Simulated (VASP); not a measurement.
# HfSc (P-6m2) in VASP: notebook, part 2 of 2

VASP 6.6.1.

**4. Single point, PBEsol**

This run uses another cell than the first one, of 21.28 Å³/atom.

Contents of INCAR:

```
PREC     = Accurate       # precision mode
ENCUT    = 520            # plane-wave cutoff, eV
EDIFF    = 1E-7           # SCF threshold, eV
ISMEAR   = 0              # smearing method
SIGMA    = 0.1            # smearing width, eV
LREAL    = F              # projectors in reciprocal space
LASPH    = T              # aspherical terms in the spheres
NELM     = 80             # most SCF steps
ALGO     = Fast           # electronic algorithm
ISIF     = 2              # what is computed and relaxed
LWAVE    = F              # write WAVECAR
LCHARG   = F              # write CHGCAR
GGA      = PS             # functional
NBANDS   = 18             # bands
```

Contents of KPOINTS:

```
Automatic mesh
0
Gamma
  15 15 8
```

Contents of POSCAR:

```
HfSc
1.0
    3.1498782325      0.0000000000      0.0000000000
   -1.5749391163      2.7278745682      0.0000000000
    0.0000000000      0.0000000000      4.9538638970
Hf Sc
1 1
Direct
    0.6666666667      0.3333333333      0.5000000000
    0.3333333333      0.6666666667      0.0000000000
```

Potentials or basis: VASP PAW PBE potentials, release 64 (Hf_pv, Sc_sv).

Launch:

```bash
cat potpaw_PBE.64/Hf_pv/POTCAR potpaw_PBE.64/Sc_sv/POTCAR > POTCAR
mpirun -np 1 vasp_std > vasp.out
```

OUTCAR:

```text
PREC = Accurate
   ENCUT = 520
   EDIFF = 1E-7
   ISMEAR = 0
   LREAL = F
   LASPH = T
   NELM = 80
   ISIF = 2
   GGA = PS

 ion  position               nearest neighbor table
   1  0.667  0.333  0.500-   2 3.07   2 3.07   2 3.07   2 3.07   2 3.07   2 3.07
   2  0.333  0.667  0.000-   1 3.07   1 3.07   1 3.07   1 3.07   1 3.07   1 3.07

  LATTYP: Found a hexagonal cell.
 ALAT       =     3.1498782325
 C/A-ratio  =     1.5727160009

  Lattice vectors:

 A1 = (   3.1498782325,   0.0000000000,   0.0000000000)
 A2 = (  -1.5749391163,   2.7278745682,   0.0000000000)
 A3 = (   0.0000000000,   0.0000000000,   4.9538638970)

Analysis of symmetry for initial positions (statically):
=====================================================================
 Subroutine PRICEL returns:
 Original cell was already a primitive cell.

 Routine SETGRP: Setting up the symmetry group for a
 hexagonal supercell.

 Subroutine GETGRP returns: Found 12 space group operations
 (whereof 12 operations were pure point group operations)
 out of a pool of 24 trial point group operations.

The static configuration has the point symmetry D_3h.

Analysis of symmetry for dynamics (positions and initial velocities):
=====================================================================
 Subroutine PRICEL returns:
 Original cell was already a primitive cell.

 Routine SETGRP: Setting up the symmetry group for a
 hexagonal supercell.

 Subroutine GETGRP returns: Found 12 space group operations
 (whereof 12 operations were pure point group operations)
 out of a pool of 24 trial point group operations.

The dynamic configuration has the point symmetry D_3h.

 Subroutine INISYM returns: Found 12 space group operations
 (whereof 12 operations are pure point group operations),
 and found     1 'primitive' translations

----------------------------------------------------------------------------------------

                                     Primitive cell

  volume of cell :      42.5659

  direct lattice vectors                    reciprocal lattice vectors
     3.149878232  0.000000000  0.000000000     0.317472590  0.183292885  0.000000000
    -1.574939116  2.727874568  0.000000000     0.000000000  0.366585770  0.000000000
     0.000000000  0.000000000  4.953863897     0.000000000  0.000000000  0.201862631

  length of vectors
     3.149878232  3.149878233  4.953863897     0.366585770  0.366585770  0.201862631

  position of ions in fractional coordinates (direct lattice)
     0.666666667  0.333333333  0.500000000
     0.333333333  0.666666667  0.000000000

  ion indices of the primitive-cell ions
   primitive index   ion index
                 1           1
                 2           2

----------------------------------------------------------------------------------------

 KPOINTS: Automatic mesh

Automatic generation of k-mesh.
 Grid dimensions read from file:
 generate k-points for:   15   15    8

 Generating k-lattice:

  Cartesian coordinates                     Fractional coordinates (reciprocal lattice)
     0.021164839  0.012219526  0.000000000     0.066666667  0.000000000  0.000000000
     0.000000000  0.024439051  0.000000000     0.000000000  0.066666667  0.000000000
     0.000000000  0.000000000  0.025232829     0.000000000  0.000000000  0.125000000

  Length of vectors
     0.024439051  0.024439051  0.025232829

  Shift w.r.t. Gamma in fractional coordinates (k-lattice)
     0.000000000  0.000000000  0.000000000

 Subroutine IBZKPT returns following result:
 ===========================================

 Found    135 irreducible k-points:

 Following reciprocal coordinates:
            Coordinates               Weight
  0.000000  0.000000  0.000000      1.000000
  0.066667  0.000000  0.000000      6.000000
  0.133333  0.000000  0.000000      6.000000
  0.200000  0.000000  0.000000      6.000000
  0.266667  0.000000  0.000000      6.000000
  0.333333  0.000000  0.000000      6.000000
[... 16 lines left out ...]
  0.333333  0.200000  0.000000     12.000000
  0.400000  0.200000  0.000000      6.000000
 [... further k-points ...]
   k-points           NKPTS =    135   k-points in BZ     NKDIM =    135   number of bands    NBANDS=     18
   number of dos      NEDOS =    301   number of ions     NIONS =      2
   total plane-waves  NPLWV =  23040
   dimension x,y,z NGX =    24 NGY =   24 NGZ =   40
   dimension x,y,z NGXF=    48 NGYF=   48 NGZF=   80
   ions per type =               1   1
   NGX,Y,Z   is equivalent  to a cutoff of  12.67, 12.67, 13.42 a.u.
   NGXF,Y,Z  is equivalent  to a cutoff of  25.33, 25.33, 26.85 a.u.
 SYSTEM =  unknown system
   PREC   = accura    normal or accurate (medium, high low for compatibility)
   ISTART =      0    job   : 0-new  1-cont  2-samecut
   ICHARG =      2    charge: 1-file 2-atom 10-const
   ISPIN  =      1    spin polarized calculation?
   LNONCOLLINEAR =      F non collinear calculations
   LSORBIT =      F    spin-orbit coupling
   LASPH  =      T    aspherical Exc in radial PAW
   ENCUT  =  520.0 eV  38.22 Ry    6.18 a.u.   5.86  5.86  9.21*2*pi/ulx,y,z
   NELM   =     80;   NELMIN=  2; NELMDL= -5     # of ELM steps
   EDIFF  = 0.1E-06   stopping-criterion for ELM
   LREAL  =      F    real-space projection
   EDIFFG = 0.1E-05   stopping-criterion for IOM
   NSW    =      0    number of steps for IOM
   IBRION =     -1    ionic relax: 0-MD 1-quasi-New 2-CG
   NFREE  =      0    steps in history (QN), initial steepest desc. (CG)
   ISIF   =      2    stress and relaxation
   ISYM   =      2    0-nonsym 1-usesym 2-fastsym
   POTIM  = 0.5000    time-step for ionic-motion
   TEBEG  =    0.0;   TEEND  =   0.0 temperature during run
   PSTRESS=    0.0 pullay stress
   NELECT =      21.0000    total number of electrons
   NUPDOWN=      -1.0000    fix difference up-down
   EMIN   =  10.00;   EMAX   =-10.00  energy-range for DOS
   EFERMI =   0.00;   METHOD = LEGACY
   ISMEAR =     0;   SIGMA  =   0.10  broadening in eV -4-tet -1-fermi 0-gaus
   EFERMI_NEDOS =   21; number of points for ismear=-14 and -15
   IALGO  =     68    algorithm
   IMIX   =      4    mixing-type and parameters
     AMIX     =   0.40;   BMIX     =  1.00
     AMIX_MAG =   1.60;   BMIX_MAG =  1.00
  volume/ion in A,a.u.               =      21.28       143.62
  Fermi-wavevector in a.u.,A,eV,Ry     =   1.293582  2.444515 22.767357  1.673354
  Thomas-Fermi vector in A             =   2.425218
   LORBIT       =      0    0 simple, 1 ext, 2 COOP (PROOUT), +10 PAW based schemes
   GGA     = PS    functional components
   LHFCALC =     F    Hartree Fock is set to
   AEXX    =    0.0000 exact exchange contribution
   IVDW    =     0    specifies the selected vdW correction
   LEPSILON=     F    determine dielectric tensor
   LRPA    =     F    only Hartree local field effects (RPA)
 non-spin polarized calculation
 RMM-DIIS sequential band-by-band and
 Gauss-broadening in eV      SIGMA  =   0.10
  energy-cutoff  :      520.00
  volume of cell :       42.57
 maximum number of plane-waves:      1167
 NGX is ok and might be reduce to    24
   NGX = 11   NGY = 11   NGZ = 19

 number of electron      21.0000000 magnetization

 Free energy of the ion-electron system (eV)
  ---------------------------------------------------
  ext. energy  EPLUGINS =         0.00000000
  ---------------------------------------------------
  free energy    TOTEN  =       -17.05649674 eV

  energy without entropy =      -17.04055947  energy(sigma->0) =      -17.04852811

 E-fermi :   4.6535     XC(G=0): -11.1263

 val. band max:        4.6531606442   @ k =   0.2667   0.0000   0.1250
 cond. band min:       4.6565400449   @ k =   0.2667   0.1333   0.3750
 fundamental gap:      0.0033794007
 Fermi energy:         4.6534654446

 k-point     1 :       0.0000    0.0000    0.0000
  band No.  band energies     occupation
      1     -44.0492      2.00000
      2     -25.7313      2.00000
      3     -25.2215      2.00000
      4     -25.2215      2.00000
      5     -22.7658      2.00000
      6     -22.5663      2.00000
[... 10 lines left out ...]
     17       7.4320      0.00000
     18       9.7839      0.00000

 k-point     2 :       0.0667    0.0000    0.0000
  band No.  band energies     occupation
      1     -44.0464      2.00000
      2     -25.7251      2.00000
      3     -25.2511      2.00000
      4     -25.2284      2.00000
      5     -22.7656      2.00000
      6     -22.5865      2.00000
[... 10 lines left out ...]
     17       7.3371      0.00000
     18       9.9342      0.00000
[... 442 lines left out ...]
 k-point    24 :       0.4000    0.2000    0.0000
  band No.  band energies     occupation
      1     -43.9794      2.00000
      2     -25.7958      2.00000
      3     -25.5752      2.00000
      4     -25.5216      2.00000
      5     -22.9603      2.00000
      6     -22.7658      2.00000
[... 10 lines left out ...]
     17       9.9624      0.00000
     18      11.6022      0.00000

 [... further k-points ...]
[... 5 lines left out ...]
  --------------------------------------------------------------------------------------
  -------------------------------------------------------------------------------------
  Total        1.0553124      1.0553124      1.0314858     -0.0000000      0.0000000      0.0000000
  in kB       39.7218418     39.7218418     38.8250105     -0.0000000      0.0000000      0.0000000
  external PRESSURE =      39.4228981 kB  Pullay stress =       0.0000000 kB

 VOLUME and BASIS-vectors are now :
 -----------------------------------------------------------------------------
  energy-cutoff  :      520.00
  volume of cell :       42.57
      direct lattice vectors                 reciprocal lattice vectors
     3.149878232  0.000000000  0.000000000     0.317472590  0.183292885  0.000000000
    -1.574939116  2.727874568  0.000000000     0.000000000  0.366585770  0.000000000
     0.000000000  0.000000000  4.953863897     0.000000000  0.000000000  0.201862631

 POSITION                                       TOTAL-FORCE (eV/Angst)
 -----------------------------------------------------------------------------------
      1.57494      0.90929      2.47693         0.000000      0.000000      0.000000
     -0.00000      1.81858      0.00000        -0.000000      0.000000      0.000000
 -----------------------------------------------------------------------------------
    total drift:                                0.000000     -0.000000     -0.000000

  FREE ENERGIE OF THE ION-ELECTRON SYSTEM (eV)
  ---------------------------------------------------
  free  energy   TOTEN  =       -17.0564967425 eV

  energy  without entropy=      -17.0405594718  energy(sigma->0) =      -17.04852811
```

Wall time 4.4 min (1 thread of Intel Xeon 8259CL, shared host); peak memory 0.24 GiB.

What came out:

```
Free energy            : -17.0565 eV
Pressure               : 3.9 GPa
Band gap on the k mesh : zero (an odd number of electrons rules out a gap without spin polarisation)
```

Caveat: the cell stands under pressure; the PAW data sets were made with another functional, which shifts forces and pressure a little; spin-orbit coupling is left out, which moves the levels of the heavy elements.

**5. The runs side by side**

```csv
cell,k mesh,gap on the mesh (eV),pressure (GPa)
"a = 2.977, b = 2.977, c = 4.691 Å, angles 90.0, 90.0, 120.0°, 2 atoms",18 × 18 × 10,none,25.0
"a = 3.078, b = 3.078, c = 4.823 Å, angles 90.0, 90.0, 120.0°, 2 atoms",15 × 15 × 8,none,11.9
"a = 3.150, b = 3.150, c = 4.954 Å, angles 90.0, 90.0, 120.0°, 2 atoms",15 × 15 × 8,none,3.9
```

Alike in all rows: task single point; level PBEsol; potentials or basis VASP PAW PBE potentials, release 64 (Hf_pv, Sc_sv); no spin polarisation; cutoff (eV) 520; smearing gaussian 0.1 eV.

Caveats: the cell stands under pressure; the PAW data sets were made with another functional, which shifts forces and pressure a little; spin-orbit coupling is left out, which moves the levels of the heavy elements.

Total energies depend on the potentials used, so only differences within one code and one set of settings carry meaning.
